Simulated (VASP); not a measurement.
# LaCo2P2: input slips in a magnetic run and what they do

Some runs on the magnet LaCo2P2 get a fault in the input on purpose. Which of them show, and how? The starting structure is a computed structure from the Materials Project. The reference starts from ferromagnetic moments.

Method: Kohn-Sham DFT with plane waves and PAW; PBEsol, in VASP 6.6.1.

### 1. The starting structure

Symmetry: I4/mmm, No. 139, tetragonal system. Conventional cell: a = 3.800 Å, b = 3.800 Å, c = 11.014 Å, α = 90.00°, β = 90.00°, γ = 90.00°. Nearest to La lie 8 P at 3.15 Å and 8 Co at 3.35 Å. Nearest to Co lie 4 P at 2.20 Å and 4 Co at 2.69 Å and 4 La at 3.35 Å. Nearest to P lie 4 Co at 2.20 Å and 4 La at 3.15 Å. Farther neighbours are not listed.

Coordinates:

```
La Co P
1.0
    -3.80038    0.00000    0.00000
     0.00000    3.80038    0.00000
     1.90019   -1.90019   -5.50705
La Co P
1 2 2
Direct
  0.00000 0.00000 0.00000
  0.25000 0.75000 0.50000
  0.75000 0.25000 0.50000
  0.35035 0.35035 0.70070
  0.64965 0.64965 0.29930
```

### 2. Reference run

Contents of INCAR:

```
SYSTEM = LaCo2P2
PREC = Accurate
ENCUT = 400
EDIFF = 1E-07
NELM = 200
ISMEAR = 1
SIGMA = 0.15
LREAL = .FALSE.
ALGO = Normal
GGA = PS
NBANDS = 31
ISPIN = 2
MAGMOM = 0 2.4 2.4 0 0
LASPH = .TRUE.
LMAXMIX = 6
AMIX = 0.2
BMIX = 1E-04
AMIX_MAG = 0.8
BMIX_MAG = 1E-04
LORBIT = 11
LWAVE = .FALSE.
LCHARG = .FALSE.
KPAR = 8
```

Contents of POSCAR:

```
LaCo2P2
1.0
   -3.8003786470      0.0000000000      0.0000000000
    0.0000000000      3.8003786470      0.0000000000
    1.9001893235     -1.9001893235     -5.5070500327
La Co P
1 2 2
Direct
    0.0000000000      0.0000000000      0.0000000000
    0.2500000000      0.7500000000      0.5000000000
    0.7500000000      0.2500000000      0.5000000000
    0.3503490900      0.3503490900      0.7006981800
    0.6496509100      0.6496509100      0.2993018200
```

Contents of KPOINTS:

```
Automatic mesh
0
Gamma
8 8 8
0 0 0
```

The projector-augmented-wave data sets are La, Co and P (PBE family, release 64).

The run is started by

```console
> mpirun -np 8 vasp_std
```

What it wrote:

```text
[banner, memory and clock lines left out]
running    8 mpi-ranks, on    1 nodes
 distrk:  each k-point on    1 cores,    8 groups
 distr:  one band on    1 cores,    1 groups

 POSCAR found type information on POSCAR LaCoP
 POSCAR found :  3 types and       5 ions
|                                                                             |
|           W    W    AA    RRRRR   N    N  II  N    N   GGGG   !!!           |
|           W    W   A  A   R    R  NN   N  II  NN   N  G    G  !!!           |
|           W    W  A    A  R    R  N N  N  II  N N  N  G       !!!           |
|           W WW W  AAAAAA  RRRRR   N  N N  II  N  N N  G  GGG   !            |
|           WW  WW  A    A  R   R   N   NN  II  N   NN  G    G                |
|           W    W  A    A  R    R  N    N  II  N    N   GGGG   !!!           |
|                                                                             |
|     For optimal performance we recommend to set                             |
|       NCORE = 2 up to number-of-cores-per-socket                            |
|     NCORE specifies how many cores store one orbital (NPAR=cpu/NCORE).      |
|     This setting can greatly improve the performance of VASP for DFT.       |
|     The default, NCORE=1 might be grossly inefficient on modern             |
|     multi-core architectures or massively parallel machines. Do your        |
|     Unfortunately you need to use the default for GW and RPA                |
|     calculations (for HF NCORE is supported but not extensively tested      |
|     yet).                                                                   |
|                                                                             |

|                                                                             |
|               ----> ADVICE to this user running VASP <----                  |
|                                                                             |
|     You enforced a specific xc type in the INCAR file but a different       |
|     [... a line on the potential file left out ...]
|     I HOPE YOU KNOW WHAT YOU ARE DOING!                                     |
|                                                                             |

 LDA part: xc-table for (Slater+PW92), standard interpolation
 POSCAR, INCAR and KPOINTS ok, starting setup
 FFT: planning ... GRIDC
 FFT: planning ... GRID_SOFT
 FFT: planning ... GRID
 WAVECAR not read
 entering main loop
       N       E                     dE             d eps       ncg     rms          rms(c)
DAV:   1     0.258986512534E+03    0.25899E+03   -0.12485E+04  7804   0.141E+03
DAV:   2    -0.324947519644E+01   -0.26224E+03   -0.23802E+03  7524   0.277E+02
DAV:   3    -0.391665460841E+02   -0.35917E+02   -0.33388E+02  8925   0.116E+02
DAV:   4    -0.421445047759E+02   -0.29780E+01   -0.29186E+01 13120   0.325E+01
DAV:   5    -0.422625393744E+02   -0.11803E+00   -0.11768E+00 11139   0.617E+00    0.268E+01
DAV:   6    -0.468269452645E+02   -0.45644E+01   -0.11073E+02 12712   0.114E+02    0.300E+01
DAV:   7    -0.377404568595E+02    0.90865E+01   -0.28210E+01 11123   0.654E+01    0.102E+01
DAV:   8    -0.378521001651E+02   -0.11164E+00   -0.10052E+01 12898   0.186E+01    0.747E+00
DAV:   9    -0.377869655113E+02    0.65135E-01   -0.18758E+00 12192   0.109E+01    0.227E+00
DAV:  10    -0.377287979498E+02    0.58168E-01   -0.25566E-01 12835   0.417E+00    0.145E+00
DAV:  11    -0.377186568415E+02    0.10141E-01   -0.38683E-02 12193   0.123E+00    0.797E-01
DAV:  12    -0.377181628059E+02    0.49404E-03   -0.86225E-03 12745   0.662E-01    0.375E-01
DAV:  13    -0.377188183788E+02   -0.65557E-03   -0.25946E-03 12216   0.383E-01    0.190E-01
DAV:  14    -0.377190174784E+02   -0.19910E-03   -0.95212E-04 12413   0.227E-01    0.925E-02
DAV:  15    -0.377191015874E+02   -0.84109E-04   -0.21519E-04 13523   0.680E-02    0.657E-02
DAV:  16    -0.377191793090E+02   -0.77722E-04   -0.14927E-04 11823   0.772E-02    0.316E-02
DAV:  17    -0.377191850772E+02   -0.57682E-05   -0.37022E-05 14245   0.382E-02    0.202E-02
DAV:  18    -0.377191953009E+02   -0.10224E-04   -0.41641E-05 11701   0.361E-02    0.136E-02
DAV:  19    -0.377191955166E+02   -0.21568E-06   -0.74484E-06 12627   0.196E-02    0.696E-03
DAV:  20    -0.377191963705E+02   -0.85389E-06   -0.70074E-06 12013   0.137E-02    0.374E-03
DAV:  21    -0.377191964880E+02   -0.11754E-06   -0.17605E-06 13003   0.695E-03    0.165E-03
DAV:  22    -0.377191964563E+02    0.31726E-07   -0.10879E-07  6289   0.194E-03
   1 F= -.37719196E+02 E0= -.37719132E+02  d E =-.193231E-03  mag=     0.9601
```

Run time: 47 s. Hardware: 8 MPI ranks of AMD EPYC 9R45, shared host; peak memory 2.7 GiB; 6.1 min of CPU time.

The logs omit lines about the potential files and the build; timing stands in the text.

OUTCAR, selected parts (step 2):

```text
ion  position               nearest neighbor table
   1  0.000  0.000  0.000-   5 3.15   5 3.15   5 3.15   4 3.15   5 3.15   4 3.15   4 3.15   4 3.15
                             3 3.35   2 3.35   3 3.35   2 3.35   3 3.35   3 3.35   2 3.35   2 3.35
   2  0.250  0.750  0.500-   4 2.20   4 2.20   5 2.20   5 2.20   3 2.69   3 2.69   3 2.69   3 2.69
                             1 3.35   1 3.35   1 3.35   1 3.35
   3  0.750  0.250  0.500-   4 2.20   4 2.20   5 2.20   5 2.20   2 2.69   2 2.69   2 2.69   2 2.69
                             1 3.35   1 3.35   1 3.35   1 3.35
   4  0.350  0.350  0.701-   2 2.20   3 2.20   2 2.20   3 2.20   1 3.15   1 3.15   1 3.15   1 3.15

  LATTYP: Found a body centered tetragonal cell.
 ALAT       =     3.8003786470
 C/A-ratio  =     2.8981586017

 Subroutine GETGRP returns: Found 16 space group operations
 (whereof 16 operations were pure point group operations)

The static configuration has the point symmetry D_4h.

 Found     59 irreducible k-points:

   k-points           NKPTS =     59   k-points in BZ     NKDIM =     59   number of bands    NBANDS=     31

   dimension x,y,z NGX =    28 NGY =   28 NGZ =   40
   dimension x,y,z NGXF=    56 NGYF=   56 NGZF=   80

   ENCUT  =  400.0 eV  29.40 Ry    5.42 a.u.   6.20  6.20  9.99*2*pi/ulx,y,z

   NELECT =      39.0000    total number of electrons

 k-points in reciprocal lattice and weights: Automatic mesh
   0.00000000  0.00000000  0.00000000       0.002
   0.12500000  0.00000000 -0.00000000       0.016
   0.25000000  0.00000000 -0.00000000       0.016
   0.37500000  0.00000000 -0.00000000       0.016
   0.50000000  0.00000000 -0.00000000       0.008
   0.12500000  0.12500000 -0.00000000       0.016
   0.25000000  0.12500000  0.00000000       0.031
   0.37500000  0.12500000 -0.00000000       0.031
   0.50000000  0.12500000  0.00000000       0.031
[...]
0.12500000  0.12500000  0.37500000       0.008
   0.00000000  0.00000000  0.50000000       0.002

 average (electrostatic) potential at core
       1 -93.6944       2 -78.4238       3 -78.4238       4 -78.7568       5 -78.7568

 E-fermi :   9.9743

 spin component 1
 k-point     1 :       0.0000    0.0000    0.0000
  band No.  band energies     occupation
    ...
     16       8.6431      1.00000
     17       8.8609      1.00000
     18       8.8609      1.00000
     19       9.1843      1.00000
     20       9.2398      1.00000
     21      11.5164     -0.00000
     22      11.5164     -0.00000
     23      11.9809     -0.00000
     24      12.1361     -0.00000
     25      12.4558     -0.00000
    ...

 k-point     2 :       0.1250    0.0000   -0.0000
  band No.  band energies     occupation
    ...
     16       8.5613      1.00000
     17       8.6763      1.00000
     18       8.7548      1.00000
     19       9.3562      1.00000
     20       9.3886      1.00000
     21      11.2845     -0.00000
     22      11.3507     -0.00000
     23      12.1048     -0.00000
     24      12.1605     -0.00000
     25      12.4452     -0.00000
    ...

 k-point     3 :       0.2500    0.0000   -0.0000
  band No.  band energies     occupation
    ...
     16       8.3389      1.00000
     17       8.3447      1.00000
     18       8.5969      1.00000
     19       9.3919      1.00000
     20       9.7772      1.03437
     21      10.8427     -0.00000
     22      11.5214     -0.00000
     23      11.9673     -0.00000
     24      12.2129     -0.00000
     25      12.4251     -0.00000
    ...

 k-point     4 :       0.3750    0.0000   -0.0000
  band No.  band energies     occupation
    ...
     15       7.9224      1.00000
     16       7.9720      1.00000
     17       8.2202      1.00000
     18       8.4649      1.00000
     19       9.5863      1.00078
     20      10.0211      0.24967
     21      10.7851     -0.00000
     22      11.2054     -0.00000
     23      12.0157     -0.00000
     24      12.2968     -0.00000
    ...

 k-point     5 :       0.5000    0.0000   -0.0000
  band No.  band energies     occupation
    ...
     14       7.5302      1.00000
     15       7.7223      1.00000
     16       7.8275      1.00000
     17       8.2029      1.00000
     18       8.3165      1.00000
     19       9.9899      0.41265
     20      10.1490     -0.03485
     21      10.4389     -0.00005
     22      11.0253     -0.00000
     23      12.1895     -0.00000
    ...

 k-point     6 :       0.1250    0.1250   -0.0000
  band No.  band energies     occupation
    ...
     16       8.5013      1.00000
     17       8.5832      1.00000
     18       8.7271      1.00000
     19       9.4301      1.00000
     20       9.5533      1.00026
     21      10.7243     -0.00000
     22      11.6843     -0.00000
     23      12.0379     -0.00000
     24      12.2247     -0.00000
     25      12.3703     -0.00000
    ...

  Total       -2.2273162     -2.2273162     -1.2386402      0.0000000      0.0000000      0.0000000
  in kB      -44.8662419    -44.8662419    -24.9507156      0.0000000      0.0000000      0.0000000
  external PRESSURE =     -38.2277331 kB  Pullay stress =       0.0000000 kB

  energy-cutoff  :      400.00
  volume of cell :       79.54
      direct lattice vectors                 reciprocal lattice vectors
    -3.800378647  0.000000000  0.000000000    -0.263131675  0.000000000 -0.090792711
     0.000000000  3.800378647  0.000000000     0.000000000  0.263131675 -0.090792711
     1.900189324 -1.900189324 -5.507050033     0.000000000  0.000000000 -0.181585421

 POSITION                                       TOTAL-FORCE (eV/Angst)
 -----------------------------------------------------------------------------------
      0.00000      0.00000      0.00000         0.000000      0.000000      0.000000
      0.00000      1.90019     -2.75353        -0.000000     -0.000000      0.000000
     -1.90019      0.00000     -2.75353         0.000000      0.000000      0.000000
      0.00000      0.00000     -3.85878        -0.000000      0.000000     -0.328453
     -1.90019      1.90019     -1.64827         0.000000     -0.000000      0.328453
 -----------------------------------------------------------------------------------
    total drift:                               -0.000000      0.000000     -0.000000

  FREE ENERGIE OF THE ION-ELECTRON SYSTEM (eV)
  ---------------------------------------------------
  free  energy   TOTEN  =       -37.7191964563 eV

  energy  without entropy=      -37.7190032252  energy(sigma->0) =      -37.71913205

 total charge
# of ion       s       p       d       f       tot
--------------------------------------------------
    1        2.022   5.629   0.746   0.163   8.560
    2        0.461   0.607   7.505   0.000   8.574
    3        0.461   0.607   7.505   0.000   8.574
    4        1.021   1.464   0.000   0.000   2.485
    5        1.021   1.464   0.000   0.000   2.485
--------------------------------------------------
tot          4.987   9.773  15.755   0.163  30.677

 magnetization (x)
# of ion       s       p       d       f       tot
--------------------------------------------------
    1       -0.001   0.001   0.005  -0.003   0.001
    2        0.007  -0.002   0.474   0.000   0.479
    3        0.007  -0.002   0.474   0.000   0.479
    4        0.001   0.006   0.000   0.000   0.007
    5        0.001   0.006   0.000   0.000   0.007
--------------------------------------------------
tot          0.016   0.008   0.952  -0.003   0.973

[... 6 further parts left out ...]
```

The PAW data sets were made with PBE, which is usual practice but a small mismatch for other functionals. At this level the cell is under a tension of 3.8 GPa, so at these settings it is away from equilibrium.

Reference: the moments inside the Co spheres have a mean size of 0.48 μB, and the cell carries 0.96 μB, with no gap.

### 3. Run with too few electronic steps

A slip made on purpose: too few electronic steps. Against step 2 the input has NELM = 5.

Changes to INCAR since step 2:

```diff
@@ -4,3 +4,3 @@
 EDIFF = 1E-07
-NELM = 200
+NELM = 5
 ISMEAR = 1
```

POSCAR is that of step 2.

KPOINTS is that of step 2.

The run is started by

```console
> mpirun -np 8 vasp_std
```

What it wrote:

```text
[banner, memory and clock lines left out]
running    8 mpi-ranks, on    1 nodes
[...]
[... a notice as in an earlier step ...]

 [... a notice as in an earlier step ...]

 LDA part: xc-table for (Slater+PW92), standard interpolation
 POSCAR, INCAR and KPOINTS ok, starting setup
[...]
entering main loop
       N       E                     dE             d eps       ncg     rms          rms(c)
[... 4 cycles as in an earlier step ...]
DAV:   5    -0.422625393744E+02   -0.11803E+00   -0.11768E+00 11139   0.617E+00
|                                                                             |
|           W    W    AA    RRRRR   N    N  II  N    N   GGGG   !!!           |
|           W    W   A  A   R    R  NN   N  II  NN   N  G    G  !!!           |
|           W    W  A    A  R    R  N N  N  II  N N  N  G       !!!           |
|           W WW W  AAAAAA  RRRRR   N  N N  II  N  N N  G  GGG   !            |
|           WW  WW  A    A  R   R   N   NN  II  N   NN  G    G                |
|           W    W  A    A  R    R  N    N  II  N    N   GGGG   !!!           |
|                                                                             |
|     The electronic self-consistency was not achieved in the given           |
|     number of steps (NELM). The forces and other quantities evaluated       |
|     might not be reliable so examine the results carefully. If you find     |
|     spurious results, we suggest increasing NELM, if you were close to      |
|     convergence or switching to a different ALGO or adjusting the           |
|     density mixing parameters otherwise.                                    |
|                                                                             |

   1 F= -.42262539E+02 E0= -.42260034E+02  d E =-.751684E-02  mag=     3.5252
```

It took 11 s on 8 MPI ranks; peak memory 2.4 GiB.

OUTCAR, selected parts (step 3):

```text
  Total     -179.1481858   -179.1481858   -223.6632195     -0.0000000      0.0000000      0.0000000
  in kB    -3608.6954839  -3608.6954839  -4505.3900301     -0.0000000      0.0000000      0.0000000
  external PRESSURE =   -3907.5936659 kB  Pullay stress =       0.0000000 kB

 POSITION                                       TOTAL-FORCE (eV/Angst)
 -----------------------------------------------------------------------------------
      0.00000      0.00000      0.00000        -0.000000      0.000000      0.000000
      0.00000      1.90019     -2.75353         0.000000     -0.000000      0.000000
     -1.90019      0.00000     -2.75353         0.000000      0.000000      0.000000
      0.00000      0.00000     -3.85878        -0.000000      0.000000     -3.440696
     -1.90019      1.90019     -1.64827         0.000000     -0.000000      3.440696
 -----------------------------------------------------------------------------------
    total drift:                               -0.000000      0.000000     -0.000000

  FREE ENERGIE OF THE ION-ELECTRON SYSTEM (eV)
  ---------------------------------------------------
  free  energy   TOTEN  =       -42.2625393744 eV

  energy  without entropy=      -42.2550225342  energy(sigma->0) =      -42.26003376

 magnetization (x)
# of ion       s       p       d       f       tot
--------------------------------------------------
    1       -0.002  -0.003   0.007  -0.042  -0.040
    2        0.021   0.023   1.562   0.000   1.606
    3        0.021   0.023   1.562   0.000   1.606
    4       -0.000  -0.021   0.000   0.000  -0.021
    5       -0.000  -0.021   0.000   0.000  -0.021
--------------------------------------------------
tot          0.039   0.001   3.131  -0.042   3.129

[... 2 parts as in an earlier step ...]

[... 1 further part left out ...]
[key lines of the parts left out:]
E-fermi :  11.4528
```

The electronic loop didn't reach EDIFF within its 5 cycles (NELM).

### 4. Run with spin polarisation switched off

A slip made on purpose: spin polarisation switched off. Against step 2 the input has no ISPIN and no MAGMOM (also changed: NELM, NBANDS, LMAXMIX, AMIX, BMIX, AMIX_MAG and BMIX_MAG).

Contents of INCAR:

```
SYSTEM = LaCo2P2
PREC = Accurate
ENCUT = 400
EDIFF = 1E-07
NELM = 60
ISMEAR = 1
SIGMA = 0.15
LREAL = .FALSE.
ALGO = Normal
GGA = PS
NBANDS = 25
LASPH = .TRUE.
LORBIT = 11
LWAVE = .FALSE.
LCHARG = .FALSE.
KPAR = 8
```

POSCAR is that of step 3.

KPOINTS is that of step 3.

The run is started by

```console
> mpirun -np 8 vasp_std
```

What it wrote:

```text
[... set-up lines as in an earlier step ...]
 entering main loop
       N       E                     dE             d eps       ncg     rms          rms(c)
DAV:   1     0.264977181897E+03    0.26498E+03   -0.12820E+04  3006   0.173E+03
DAV:   2     0.830351227690E+01   -0.25667E+03   -0.24720E+03  3294   0.328E+02
DAV:   3    -0.373943735813E+02   -0.45698E+02   -0.44486E+02  4443   0.142E+02
DAV:   4    -0.426229145577E+02   -0.52285E+01   -0.49064E+01  5336   0.475E+01
[...]
DAV:  17    -0.376695542629E+02   -0.34918E-06   -0.47816E-06  4700   0.158E-02    0.460E-03
DAV:  18    -0.376695543330E+02   -0.70025E-07   -0.11786E-06  5140   0.728E-03    0.182E-03
DAV:  19    -0.376695543016E+02    0.31395E-07   -0.88535E-08  2924   0.247E-03
   1 F= -.37669554E+02 E0= -.37668365E+02  d E =-.356903E-02
```

Elapsed: 19 s, on 8 MPI ranks; peak memory 2 GiB; 2.4 min of CPU time.

From OUTCAR (step 4):

```text
  Total       -2.7681499     -2.7681499     -0.8212324      0.0000000      0.0000000      0.0000000
  in kB      -55.7605990    -55.7605990    -16.5426057      0.0000000      0.0000000      0.0000000
  external PRESSURE =     -42.6879345 kB  Pullay stress =       0.0000000 kB

 POSITION                                       TOTAL-FORCE (eV/Angst)
 -----------------------------------------------------------------------------------
      0.00000      0.00000      0.00000         0.000000     -0.000000      0.000000
      0.00000      1.90019     -2.75353        -0.000000      0.000000      0.000000
     -1.90019      0.00000     -2.75353         0.000000     -0.000000     -0.000000
      0.00000      0.00000     -3.85878         0.000000     -0.000000     -0.333158
     -1.90019      1.90019     -1.64827        -0.000000      0.000000      0.333158
 -----------------------------------------------------------------------------------
    total drift:                               -0.000000      0.000000     -0.000000

  FREE ENERGIE OF THE ION-ELECTRON SYSTEM (eV)
  ---------------------------------------------------
  free  energy   TOTEN  =       -37.6695543016 eV

  energy  without entropy=      -37.6659852687  energy(sigma->0) =      -37.66836462

[... 1 part as in an earlier step ...]

[... 2 further parts left out ...]
[key lines of the parts left out:]
E-fermi :  10.0033
```

Without spin polarisation there are no moments by construction; the energy lies +10.2 meV an atom from the reference.

[end of part 1 of 2]

[Lines on the potential files, build, host, timing and source positions are cut from VASP's logs without a mark.]

[Logs are printed without paths, hosts, clocks, repeated set-up lines and the standing remarks that a program may print on its own settings, such as how far it seeks lower states.]

[Hosts, paths, dates, database ids (printed as entryN), source tags and the programs' standing remarks are cut or masked in the printed files.]
